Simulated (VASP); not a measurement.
# SiNi3: cell size against the level of theory, part 3 of 3

Aim: relax SiNi3 at several levels and hold each cell against experiment. The start is a cell from a database of measured crystal structures.

VASP 6.6.1, plane waves and PAW; the level of theory is named at each step.

Still holding for the runs below: The k-mesh is coarse for a metal.

So far. Step 3 (Relaxation with LDA): It ends at 10.12 Å³/atom, -9.6 % from the start, with -0.09 GPa left. The conventional cell has a = 3.434 Å. Step 4 (Relaxation with r2SCAN): It ends at 10.41 Å³/atom, -7.0 % from the start, with 0.12 GPa left. The conventional cell has a = 3.466 Å.

**5. Relaxation with PBE + D3(BJ)**

This step: PBE with D3(BJ), spin-polarised from a ferromagnetic start; plane waves and PAW (Si, Ni) (VASP 6.6.1).

A dispersion term adds the long-range attraction that semilocal functionals lack. D3 with Becke-Johnson damping keeps a finite attraction at short range.

Contents of INCAR:

```
SYSTEM = SiNi3
PREC = Accurate
ENCUT = 520
EDIFF = 1E-06
NELM = 100
ISMEAR = -1
SIGMA = 0.05
LREAL = .FALSE.
ALGO = Normal
GGA = PE
IVDW = 12
NBANDS = 27
ISPIN = 2
MAGMOM = 0 1 1 1
LASPH = .TRUE.
LMAXMIX = 4
LORBIT = 11
LWAVE = .FALSE.
LCHARG = .FALSE.
KPAR = 2
IBRION = 2
NSW = 60
ISIF = 3
EDIFFG = -0.01
```

Contents of POSCAR:

```
SiNi3
1.0
    3.5511000000      0.0000000000      0.0000000000
    0.0000000000      3.5511000000      0.0000000000
    0.0000000000      0.0000000000      3.5511000000
Si Ni
1 3
Direct
    0.0000000000      0.0000000000      0.0000000000
    0.0000000000      0.5000000000      0.5000000000
    0.5000000000      0.0000000000      0.5000000000
    0.5000000000      0.5000000000      0.0000000000
```

Contents of KPOINTS:

```
Automatic mesh
0
Gamma
6 6 6
0 0 0
```

The projector-augmented-wave data sets are Si and Ni (PBE family, release 64).

On the command line:

```bash
$ mpirun -np 2 vasp_std
```

The program printed:

```text
[... set-up lines as in an earlier step ...]
 entering main loop
       N       E                     dE             d eps       ncg     rms          rms(c)
[... 15 cycles as in an earlier step ...]
   1 F= -.25547603E+02 E0= -.25539968E+02  d E =-.255476E+02  mag=     0.0002
[...]
N       E                     dE             d eps       ncg     rms          rms(c)
DAV:   1    -0.358665553472E+02   -0.12219E+02   -0.10720E+02  2310   0.142E+02    0.325E+01
DAV:   2    -0.313157665301E+02    0.45508E+01   -0.69206E+01  2497   0.161E+02    0.208E+01
DAV:   3    -0.236939401330E+02    0.76218E+01   -0.22012E+01  2552   0.801E+01    0.612E+00
DAV:   4    -0.234301107702E+02    0.26383E+00   -0.69739E-01  2627   0.660E+00    0.357E+00
[...]
DAV:   8    -0.233106911747E+02    0.59799E-04   -0.14833E-04  2774   0.209E-01    0.241E-02
DAV:   9    -0.233106839295E+02    0.72452E-05   -0.15105E-05  2568   0.461E-02    0.129E-02
DAV:  10    -0.233106839137E+02    0.15787E-07   -0.49019E-07  1294   0.555E-03
   2 F= -.25522236E+02 E0= -.25515978E+02  d E =0.253675E-01  mag=    -0.0000
 trial-energy change:    0.025368  1 .order    0.071934   -0.571824    0.715692
 step:   0.4984(harm=  0.4441)  dis= 0.00000  next Energy=   -25.695861 (dE=-0.148E+00)
[...]
N       E                     dE             d eps       ncg     rms          rms(c)
DAV:   1    -0.270728521717E+02   -0.37622E+01   -0.27193E+01  2259   0.824E+01    0.163E+01
DAV:   2    -0.267881391204E+02    0.28471E+00   -0.27223E+01  2579   0.861E+01    0.123E+01
DAV:   3    -0.237217688877E+02    0.30664E+01   -0.58959E+00  2564   0.465E+01    0.321E+00
DAV:   4    -0.236787880218E+02    0.42981E-01   -0.30383E-01  2254   0.360E+00    0.173E+00
[...]
DAV:   8    -0.236521428729E+02   -0.10208E-04   -0.24934E-06  2042   0.126E-02    0.214E-02
DAV:   9    -0.236521455282E+02   -0.26554E-05   -0.63259E-07  1229   0.134E-02    0.320E-03
DAV:  10    -0.236521452835E+02    0.24468E-06   -0.19905E-07  1134   0.420E-03
   3 F= -.25699311E+02 E0= -.25692391E+02  d E =-.151708E+00  mag=     0.0000
[...]
reached required accuracy - stopping structural energy minimisation
```

It took 35 s on 2 MPI ranks of AMD EPYC 9R45, shared host; peak memory 0.36 GiB; 60 s of CPU time.

OUTCAR, selected parts (step 5):

```text
 Edisp (eV)   -2.21155

 Edisp (eV)   -2.04717

  Total      -0.03705    -0.03705    -0.03705     0.00000     0.00000     0.00000
  in kB      -1.42546    -1.42546    -1.42546     0.00000     0.00000     0.00000
  external pressure =       -1.43 kB  Pullay stress =        0.00 kB

 POSITION                                       TOTAL-FORCE (eV/Angst)
 -----------------------------------------------------------------------------------
      0.00000      0.00000      0.00000        -0.000000     -0.000000      0.000000
      0.00000      1.73312      1.73312         0.000000      0.000000      0.000000
      1.73312      0.00000      1.73312        -0.000000      0.000000      0.000000
      1.73312      1.73312     -0.00000        -0.000000     -0.000000      0.000000
 -----------------------------------------------------------------------------------
    total drift:                                0.000000      0.000000      0.000000

  FREE ENERGIE OF THE ION-ELECTRON SYSTEM (eV)
  ---------------------------------------------------
  free  energy   TOTEN  =       -25.6993111650 eV

  energy  without entropy=      -25.6854704335  energy(sigma->0) =      -25.69239080

 magnetization (x)
# of ion       s       p       d       tot
------------------------------------------
    1       -0.000  -0.000   0.000  -0.000
    2        0.000   0.000  -0.000   0.000
    3        0.000   0.000  -0.000   0.000
    4        0.000   0.000  -0.000   0.000
--------------------------------------------------
tot          0.000  -0.000  -0.000   0.000

[... 2 parts as in an earlier step ...]

[... 2 further parts left out ...]
[key lines of the parts left out:]
E-fermi :  11.1986
```

Dispersion corrections of this kind ignore metallic screening and tend to overbind metals.

Relaxation path:

```csv
step,energy less that of the first step (eV),largest force (eV/Å),pressure (GPa),volume (Å³)
1,0.0000,0.0000,-14.22,44.78
2,0.0254,0.0000,20.63,38.64
3,-0.1517,0.0000,-0.14,41.65
```

```csv
"conventional cell, symmetrised",before,after,change
a (Å),3.551,3.466,-2.4 %
b (Å),3.551,3.466,-2.4 %
c (Å),3.551,3.466,-2.4 %
volume (Å³/atom),11.20,10.41,-7.0 %
```

Final coordinates:

```
Si Ni
1.0
     3.46624    0.00000    0.00000
     0.00000    3.46624    0.00000
     0.00000    0.00000    3.46624
Si Ni
1 3
Direct
  0.00000 0.00000 0.00000
  0.00000 0.50000 0.50000
  0.50000 0.00000 0.50000
  0.50000 0.50000 0.00000
```

It ends at 10.41 Å³/atom, -7.0 % from the start, with -0.14 GPa left. The conventional cell has a = 3.466 Å. Against plain PBE, the dispersion term moves a by -1.2 %.

**6. The cells as a table**

This step: relaxed cells at several levels; plane waves and PAW (VASP 6.6.1).

Derived from the runs above.

Lengths are those of the conventional cell; cost is the wall time of each run, as given at its step, times its ranks, without the set-up around it. Results by level, by row:

```csv
level,volume (Å³/atom),change from the start (%),a (Å),largest site moment (μB),cost (core minutes)
PBE,10.78,-3.7,3.507,0,1.1
LDA,10.12,-9.6,3.434,0,1.13
r2SCAN,10.41,-7,3.466,0,5.97
PBE + D3(BJ),10.41,-7,3.466,0,1.17
```

**7. What came out**

```
volume, PBE          : 10.78 Å³/atom
volume, LDA          : 10.12 Å³/atom
volume, r2SCAN       : 10.41 Å³/atom
volume, PBE + D3(BJ) : 10.41 Å³/atom
```

In words: For SiNi3 the levels give volumes between 10.12 Å³/atom (LDA) and 10.78 Å³/atom (PBE), a spread of 6.5 %, while the cost of the finished runs spans a factor of 5.4. Against the volume of the start, a cell from experiment, PBE comes nearest (-3.7 %) and LDA lies farthest (-9.6 %); thermal expansion is in that cell alone. The costs hold the number of ionic steps as well as the price of the functional. All runs lost the moments they were started with, so they describe a non-magnetic state; an order that doesn't fit this cell would change the volume. Adding D3(BJ) to PBE changes the volume by -3.4 % (a by -1.2 %). Pairwise corrections of the D and TS kind ignore the screening in a metal, so they may overbind here. Within 0.02 Å all end in space group Pm-3m; the runs can't lower the symmetry of the start. The k-sampling is coarse for a metal, so the Fermi level, moments, pressures and the shape of the cell carry errors. Only the typed magnetic starts were tried, so the magnetic ground state may differ and with it the other results. Each is a single relaxation on the plane waves of the start cell, so larger changes of volume carry a basis-set error that was not tested here. Zero-point and thermal expansion are not included.

[Lines on the potential files, build, host, timing and source positions are cut from VASP's logs without a mark.]

[Logs are printed without paths, hosts, clocks, repeated set-up lines and the standing remarks that a program may print on its own settings, such as how far it seeks lower states.]

[Hosts, paths, dates, database ids (printed as entryN), source tags and the programs' standing remarks are cut or masked in the printed files.]

[A measured line is paired with the nearest computed mode of its activity, which favours agreement.]

[In band tables of VASP the shares of atoms and orbitals are scaled to a sum of 1 inside the atoms' spheres.]
